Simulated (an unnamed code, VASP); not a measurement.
# Cross-check of Si53PtN72 (Pt_Si) between VASP and the unnamed code

One calculation is typed for both programs; each brings its own data sets. How far apart do they land? The cell is taken from a series of runs on this material, whose earlier steps may have relaxed, scaled, displaced or heated it; both programs get it as it stands.

Method: plane waves, with VASP 6.6.1 beside it; PBEsol, in the unnamed code.

### 1. Set-up

The cell holds 126 atoms: 53 Si, 72 N and 1 Pt. Its edges and angles: a = 13.206 Å, b = 13.206 Å, c = 8.731 Å, α = 90.0°, β = 90.0°, γ = 120.0°. It derives from Si3N4 (Si3N4 (P6_3/m)). Nearest the centre at fractional (0.353, 0.473, 0.583): Pt126 at 0.40 Å, N79 at 1.85 Å, N112 at 1.92 Å, N84 at 1.97 Å, N88 at 2.29 Å, Si37 at 2.90 Å, Si2 at 2.90 Å, Si27 at 2.99 Å. The cell carries charge −2.

### 2. The unnamed code: single point, PBEsol

The unnamed code runs on its PAW soft_1 files.

With cell and atoms fixed, the geometry can't cause a difference; cores, projectors, grids and the points listed under the comparison can.

Contents of input.yaml:

```yaml
crystal:
  checkpoint: "../qm2_M2.relax.run"
  host: checkpoint
total_charge: -2
basis:
  ecutwfc: 420
  xc_grid: 2
hamiltonian:
  xc: pbesol
  pseudopotentials: { kind: paw, paw: { folder: soft_1 }, xc_functional: pbe }
kpoints:
  mp_grid: { grid: [2, 2, 2], shift: [0.5, 0.5, 0.5] }
magnetization:
  spin_polarized: true
  initial_magnetization: 2
  spin_locking: { lock_magnetization: hard }
scf:
  occupations: { method: fermi_dirac, width: 0.01 }
  max_iter: 80
output:
  forces: true
  eigenvalues: true
  charged_corrections:
    epsilon: [4.29, 4.29, 4.37]
    static_epsilon: [8.29, 8.29, 8.25]
    defect_position: [0.352834, 0.473222, 0.583333]
  eigenstates: { localisation: true }
  populations: true
  efg: {}
checkpoint:
  read: "../qm2_M2.relax.run"
  write: "../qm2_M2.point.run"
  compress: false
  write_wavefunctions: false
  write_every: 100000
```

Launch:

```console
> dft run input.yaml --threads 4 --pin off --max-ram 15073MiB --backend cpu --events-out ev --progress --plain --runs-dir out
```

Numbers of over 12 decimals in the logs are rounded to 6 here.

The program printed:

```text
crystal.checkpoint: the structure is that of <dir>, a `relax` run, at its step 16: its result, under pbesol at a charge of -2 e; 126 atoms read, 0 with a starting moment; crystal.structure_sha256 for this input is
Pt: output.efg is read without spin–orbit coupling, which moves field gradients at and beside such atoms by some per cent and up to a factor of two; PAW files take it under magnetization.noncollinear and magnetization.spin_orbit
Engine: dft, aarch64-unknown-linux-gnu
Pseudopotentials: kind: paw
Pseudopotential: Si, paw, valence charge 4, recommended cutoff 420 eV (normal), soft_1/Si.paw
Pseudopotential: N, paw, valence charge 5, recommended cutoff 420 eV (normal), soft_1/N.paw
Pseudopotential: Pt, paw, valence charge 18, recommended cutoff 420 eV (normal), soft_1/Pt.paw
Functional definition: PBEsol
  exchange = pbesol_x
  correlation = pbesol_c
Crystal: 126 atoms, lattice volume = 1318.628 Å³
Basis set: ecut = 420 eV, 25805 PW (Γ), exchange–correlation on 180×180×120 points (8 copies of the dense FFT grid, shifted against one another)
Bands: 423, of which v1, the nominal top of the filled ones, is band 296 counted from 1 (295 counted from 0)
Symmetry: 1 space group operations
Space group: P1 (ITA 1), of the structure as read, at distance tolerance 1.1e-4 Å
Magnetic group: BNS 1.1 (UNI 1), of the structure as read, at distance tolerance 1.1e-4 Å
k-points: 4 of 8 (time reversal used)
Non-local potential: Si, projectors of the file, l = 0: 2, l = 1: 2, l = 2: 1
Non-local potential: N, projectors of the file, l = 0: 2, l = 1: 2, l = 2: 1
Non-local potential: Pt, projectors of the file, l = 0: 3, l = 1: 2, l = 2: 2, l = 3: 1
PAW form: soft (Blöchl's): semilocal exchange-correlation on the pseudo side does not see the compensation charge
PAW frozen core: Si, regenerated for the run's functional, and the local potential with it (the file was generated under x = pbe(κ = 0.804, μ = 0.219515), c = pbe(β = 0.066725))
PAW frozen core: N, regenerated for the run's functional, and the local potential with it (the file was generated under x = pbe(κ = 0.804, μ = 0.219515), c = pbe(β = 0.066725))
PAW frozen core: Pt, regenerated for the run's functional, and the local potential with it (the file was generated under x = pbe(κ = 0.804, μ = 0.219515), c = pbe(β = 0.066725))
PAW one-centre angular grid: Si, 110 points (default); XC on 64 Gauss nodes
PAW one-centre angular grid: N, 110 points (default); XC on 64 Gauss nodes
PAW one-centre angular grid: Pt, 590 points (default); XC on 64 Gauss nodes
Initial density: read from a saved state, or passed on in memory by an earlier SCF of this step, an earlier step, the calling program or the single point that the run made first
Stability of the state it starts from, as read at its close in the collinear treatment: not read negative (Ritz values of 1 − χ₀K, real part plus size of imaginary part, from 1.1 to 1.5, by its mixing steps under no symmetry); read among states of the locked total moment alone; its run was given moments
Starting moments: Σ|m| = 2 μB on 126 of 126 sites; this step starts from the density that it was given
Initial wavefunctions: pseudopotential atomic-orbital guess — the wavefunctions supplied were not used: k-point sampling differs
Functional: x = pbesol(κ = 0.804, μ = 0.123457), c = pbesol(β = 0.046)
iter 1 solved again at ethr=1.78e-7 eV; its pass at ethr=3.10e-3 eV (dr2=1.05e-3 eV) is discarded
SCF iter   1: F=—  HF=-72699.844931 eV  |F-HF|=—  |Δ(HF+E_count)|=         —  Δρ=2.43e-5 (↑1.79e-5 ↓2.43e-5)  dr2=1.27e-5  dr2_m=1.51e-6  M=2.000 μB ∫|m|=2.058 μB  β_m=0.30  ethr=1.78e-7  ⟨swp⟩=8.0  Hψ=29949  notcnv=0
preconditioner: auto → Resta (q_TF=auto, 2.387 Å⁻¹)  ε∞=4.1  [insulator: Δε(μ)=0.704 eV  Ē_g=14.054 eV  σ=0.010 eV  W_gap=1.00  n_scr=294 (ndim 8)  ℏωp=24.7 eV  f_vac=0.034  D(μ)=0.00/eV (n_scr^D=0)  ε∞_Penn≈4.1]
spin=Collinear: Resta preconditioning applied to the charge; magnetization (m = ρ↑ − ρ↓) channel mixes plain (no charge-response kernel on spin).
SCF iter   2: F=—  HF=-72699.844465 eV  |F-HF|=—  |Δ(HF+E_count)|=   4.65e-4  Δρ=1.65e-5 (↑1.21e-5 ↓1.65e-5)  dr2=4.54e-6  dr2_m=8.08e-7  M=2.000 μB ∫|m|=2.058 μB  β_m=0.53  ethr=2.14e-9  ⟨swp⟩=2.2  Hψ=5317  notcnv=0
SCF iter   3: F=—  HF=-72699.844466 eV  |F-HF|=—  |Δ(HF+E_count)|=   4.22e-7  Δρ=4.48e-6 (↑3.35e-6 ↓4.48e-6)  dr2=4.26e-7  dr2_m=8.25e-8  M=2.000 μB ∫|m|=2.058 μB  β_m=0.59  ethr=7.67e-10  ⟨swp⟩=2.5  Hψ=5752  notcnv=0
SCF iter   4: F=—  HF=-72699.844466 eV  |F-HF|=—  |Δ(HF+E_count)|=   1.12e-7  Δρ=9.57e-7 (↑9.28e-7 ↓9.57e-7)  dr2=5.08e-8  dr2_m=2.53e-9  M=2.000 μB ∫|m|=2.058 μB  β_m=0.68  ethr=1.69e-11  ⟨swp⟩=9.6  Hψ=13491  notcnv=0
[...]
k-point 3 ↓: bands = [... 292 lower, 8.8802, 9.2303, 9.5120, 10.2185, 10.7064, 12.7835, 12.8483, 12.9537, ... 123 higher]
--- Löwdin populations: 126 sites ---
  site symbol       q [e]    m [muB]
     0     Si      2.6531     0.0002
     1     Si      2.7701     0.0201
     2     Si      2.6519     0.0001
     3     Si      2.6532     0.0000
     4     Si      2.6499     0.0006
     5     Si      2.6535     0.0002
     6     Si      2.6602     0.0052
     7     Si      2.6531     0.0001
     8     Si      2.6546     0.0001
     9     Si      2.6542     0.0002
    10     Si      2.6555     0.0004
    11     Si      2.6553     0.0001
    12     Si      2.6544     0.0003
    13     Si      2.6530     0.0005
    14     Si      2.6528     0.0001
    15     Si      2.6533     0.0001
    16     Si      2.6558     0.0004
    17     Si      2.6541     0.0000
    18      N      5.9200     0.0002
    19      N      5.9058     0.0059
    20      N      5.9191     0.0001
    21      N      5.9156     0.0007
    22      N      5.9194     0.0001
    23      N      5.9114    -0.0001
[...]
118      N      5.9104     0.0111
   119      N      5.9096     0.0002
   120      N      5.9039    -0.0006
   121      N      5.9066     0.0000
   122      N      5.9119    -0.0001
   123      N      5.9087     0.0001
   124      N      5.9039     0.0007
   125      N      5.9113     0.0003
  spilling = 0.014082 (of n_electrons = 592.000000)
```

It took 8 min on 4 threads of Arm Neoverse V1, shared host; peak memory 10 GiB.

### 3. VASP: single point, PBEsol

The same cell, functional, mesh and smearing now go to VASP, with its own data sets.

Lines of VASP's logs that name or quote its potential files are left out.

Contents of INCAR:

```
SYSTEM = Si53PtN72
PREC = Accurate
ENCUT = 520
EDIFF = 1E-06
NELM = 200
ISMEAR = -1
SIGMA = 0.01
LREAL = Auto
ALGO = Normal
GGA = PS
NELECT = 584
NBANDS = 384
ISPIN = 2
MAGMOM = 0 0 0 0 0 0 0 0 0 0 0 0 0 0 0 0 0 0 0 0 0 0 0 0 0 0 0 0 0 -0 0 0 0 0 -0 0 0 0 0 0 0 0 0 0 0 0 0 0 0 0 0 0 -0 0 0 0 0 0 -0 0.01 0 0 0 0.01 0 0 0 0 -0 0 0 0 0 0 0 0 0 0 0.15 0 0.01 -0 0.01 0.08 0 0 0 0.09 0 0 0 0 0.01 0.02 0 -0 0 0 0 0 0 0 -0 0 0 0 0 0 0 0 0 0.1 0 0 0 0 0 0.01 0 -0 0 -0 0 0 0 0.62
LASPH = .TRUE.
LMAXMIX = 4
LORBIT = 11
LWAVE = .FALSE.
LCHARG = .FALSE.
ISIF = 2
ISYM = 0
NUPDOWN = 2
GGA_COMPAT = .FALSE.
KPAR = 4
```

Contents of POSCAR:

```
Si53PtN72
1.0
   11.4366858822      6.6029736727      0.0000000000
  -11.4366858822      6.6029736727      0.0000000000
    0.0000000000      0.0000000000      8.7307673276
Si N Pt
53 72 1
Direct
    0.0210058602      0.8066638896      0.2495193615
    0.3536719388      0.4717112868      0.2514476471
[... 7 atom lines left out ...]
    0.1931825544      0.2127209658      0.2505242069
[... 3 atom lines left out ...]
    0.4545391743      0.3131818822      0.2481282670
[... 7 atom lines left out ...]
    0.5573125475      0.6912347554      0.4115367523
[... 1 atom line left out ...]
    0.1374093319      0.4509400592      0.4198232331
[... 2 atom lines left out ...]
    0.1940404937      0.2141959619      0.5832508667
    0.5269404043      0.8780984624      0.5826833258
[... 1 atom line left out ...]
    0.1195378621      0.6450037456      0.5846370337
    0.4533785923      0.3137246609      0.5813632110
[... 2 atom lines left out ...]
    0.6428115279      0.5285891432      0.4135971684
    0.9796362132      0.1938296797      0.4163091935
[... 1 atom line left out ...]
    0.3486901191      0.4738786413      0.9149899576
[... 2 atom lines left out ...]
    0.5462269018      0.6861956505      0.7518343475
[... 1 atom line left out ...]
    0.1321558075      0.4497615079      0.7551386351
[... 2 atom lines left out ...]
    0.1928263700      0.2135228154      0.9156537677
[... 3 atom lines left out ...]
    0.4522205186      0.3141106306      0.9140858284
[... 2 atom lines left out ...]
    0.6464654437      0.5270112920      0.7477253034
    0.9789200556      0.1931417263      0.7509635204
[... 1 atom line left out ...]
    0.3331182847      0.3307302001      0.2452589771
[... 4 atom lines left out ...]
    0.2114844038      0.4548758830      0.2514755745
[... 3 atom lines left out ...]
    0.4166796073      0.5467273171      0.0812151435
[... 5 atom lines left out ...]
    0.5490459946      0.7626963003      0.2477671317
[... 5 atom lines left out ...]
    0.5828864281      0.4474906631      0.2454209216
[... 2 atom lines left out ...]
    0.3323582678      0.3241537532      0.5811915865
[... 1 atom line left out ...]
    0.9952034332      0.3315449533      0.4122005429
[... 1 atom line left out ...]
    0.6787790126      0.6742306060      0.4197947120
    0.1904916096      0.4412728444      0.5908171320
[... 3 atom lines left out ...]
    0.4688378277      0.5482523523      0.3712357747
[... 1 atom line left out ...]
    0.1215952299      0.5755560702      0.4168109800
    0.4589579458      0.2425138678      0.4141982598
[... 1 atom line left out ...]
    0.2052842222      0.0860832785      0.5838276103
    0.5482184688      0.7589848499      0.5809511516
[... 1 atom line left out ...]
    0.1171691217      0.2073037011      0.4159045551
[... 3 atom lines left out ...]
    0.5796384189      0.4514746231      0.5820833061
[... 2 atom lines left out ...]
    0.3320066612      0.3335245578      0.9157513897
[... 1 atom line left out ...]
    0.9918626699      0.3297692986      0.7571116107
[... 1 atom line left out ...]
    0.6685152771      0.6679082238      0.7489456345
    0.2063800774      0.4508597671      0.9190903816
[... 3 atom lines left out ...]
    0.4252402607      0.5561871321      0.7689853259
[... 1 atom line left out ...]
    0.1198079393      0.5756856323      0.7535727486
    0.4582988670      0.2429266338      0.7493022008
[... 2 atom lines left out ...]
    0.5512642132      0.7625408867      0.9192614920
[... 1 atom line left out ...]
    0.1162781644      0.2064120907      0.7504107687
[... 3 atom lines left out ...]
    0.5775271100      0.4520290669      0.9147382611
[... 1 atom line left out ...]
    0.3603857809      0.4963591849      0.5500090144
```

Contents of KPOINTS:

```
Points of the shifted mesh
8
Reciprocal
 0.2500000000  0.2500000000  0.2500000000 1
 0.2500000000  0.2500000000  0.7500000000 1
 0.2500000000  0.7500000000  0.2500000000 1
 0.2500000000  0.7500000000  0.7500000000 1
 0.7500000000  0.2500000000  0.2500000000 1
 0.7500000000  0.2500000000  0.7500000000 1
 0.7500000000  0.7500000000  0.2500000000 1
 0.7500000000  0.7500000000  0.7500000000 1
```

The projector-augmented-wave data sets are Si, N and Pt (PBE family, release 64).

Launch:

```console
> mpirun -np 16 vasp_std
```

The program printed:

```text
[banner, memory and clock lines left out]
running   16 mpi-ranks, on    1 nodes
[...]
|                                                                             |
|           W    W    AA    RRRRR   N    N  II  N    N   GGGG   !!!           |
|           W    W   A  A   R    R  NN   N  II  NN   N  G    G  !!!           |
|           W    W  A    A  R    R  N N  N  II  N N  N  G       !!!           |
|           W WW W  AAAAAA  RRRRR   N  N N  II  N  N N  G  GGG   !            |
|           WW  WW  A    A  R   R   N   NN  II  N   NN  G    G                |
|           W    W  A    A  R    R  N    N  II  N    N   GGGG   !!!           |
|                                                                             |
|     For optimal performance we recommend to set                             |
|       NCORE = 2 up to number-of-cores-per-socket                            |
|     NCORE specifies how many cores store one orbital (NPAR=cpu/NCORE).      |
|     This setting can greatly improve the performance of VASP for DFT.       |
[...]
DAV:   5    -0.120607051776E+04   -0.16092E+00   -0.16064E+00 15056   0.202E+00BRMIX: very serious problems
 the old and the new charge density differ
 old charge density:   582.00000 new  584.00000
BRMIX: very serious problems
 the old and the new charge density differ
 old charge density:   582.00000 new  584.00000
BRMIX: very serious problems
 the old and the new charge density differ
 old charge density:   582.00000 new  584.00000
BRMIX: very serious problems
 the old and the new charge density differ
 old charge density:   582.00000 new  584.00000
    0.903E+01
DAV:   6    -0.106299963842E+04    0.14307E+03   -0.55319E+02 14288   0.328E+01    0.444E+01
DAV:   7    -0.106068004689E+04    0.23196E+01   -0.36252E+01 14664   0.115E+01    0.230E+01
DAV:   8    -0.105981415084E+04    0.86590E+00   -0.22243E+00 14520   0.310E+00    0.144E+01
DAV:   9    -0.105958002929E+04    0.23412E+00   -0.42486E-01 14864   0.118E+00    0.427E+00
[...]
DAV:  17    -0.105956053978E+04   -0.30155E-04   -0.24013E-05 13880   0.777E-03    0.602E-03
DAV:  18    -0.105956054584E+04   -0.60528E-05   -0.75859E-06 13240   0.439E-03    0.334E-03
DAV:  19    -0.105956054652E+04   -0.68681E-06   -0.95482E-07  9424   0.175E-03
   1 F= -.10595605E+04 E0= -.10595605E+04  d E =-.316096E-11  mag=     2.0000
```

From OUTCAR (step 3):

```text
 magnetization (x)
# of ion       s       p       d       tot
------------------------------------------
    1        0.000   0.000   0.000   0.000
    2        0.000   0.004   0.000   0.004
    3        0.000   0.000   0.000   0.000
    4        0.000  -0.000   0.000   0.000
    5        0.000  -0.000   0.000   0.000
    6        0.000   0.000   0.000   0.000
[...]
124        0.000   0.000   0.000   0.001
  125        0.000   0.000   0.000   0.000
  126        0.029   0.112   0.779   0.920
--------------------------------------------------
tot          0.089   0.648   0.779   1.515
```

The run ends at a pressure of 4.79 GPa, with forces up to 0.029 eV/Å.

### 4. Side by side

Known differences besides the potentials themselves: VASP starts from the moments at which the unnamed code ended; the cutoff is 420 eV in the unnamed code and 520 eV in VASP (PREC = Accurate, projectors in real space); the unnamed code makes its cores anew for this functional, VASP keeps those of its PBE data sets; site moments are counted in spheres of each program's own size. Total energies have different zeros and are not compared.

Compared:

| quantity | unnamed code | VASP | difference |
| --- | --- | --- | --- |
| total moment, fixed by the input (μB) | 2.00 | 2.00 | 0.00 |
| moment on Pt126 (μB) | 0.62 | 0.92 | -0.30 |
| moment on N79 (μB) | 0.15 | 0.16 | -0.01 |
| moment on N112 (μB) | 0.10 | 0.11 | -0.01 |
| moment on N88 (μB) | 0.09 | 0.09 | 0.00 |
| moment on N84 (μB) | 0.08 | 0.09 | -0.01 |

The largest component of a force difference here is 26 meV/Å. The cell carries a charge of -2 e against a uniform background, so its pressure also hangs on how the neutralising background is counted, and in a defect's cell a gap may be the spacing between its levels.

### 5. Results

* difference in moment on Pt126 (single point, PBEsol): -0.30 μB

What this shows: The difference in moment on Pt126 is -0.30 μB (single point, PBEsol). The data sets hold unlike numbers of valence electrons (592 in the unnamed code and 584 in VASP), so part of the differences may come from the potentials. Such differences can come from data sets, numerical settings and the points named under the comparisons, not from the functional's error against experiment.

[Lines on the potential files, build, host, timing and source positions are cut from VASP's logs without a mark.]

[Logs are printed without paths, hosts, clocks, repeated set-up lines and the standing remarks that a program may print on its own settings, such as how far it seeks lower states.]

[Hosts, paths, dates, database ids (printed as entryN), source tags and the programs' standing remarks are cut or masked in the printed files.]

[VASP runs that did not converge can be left out without a line of their own.]
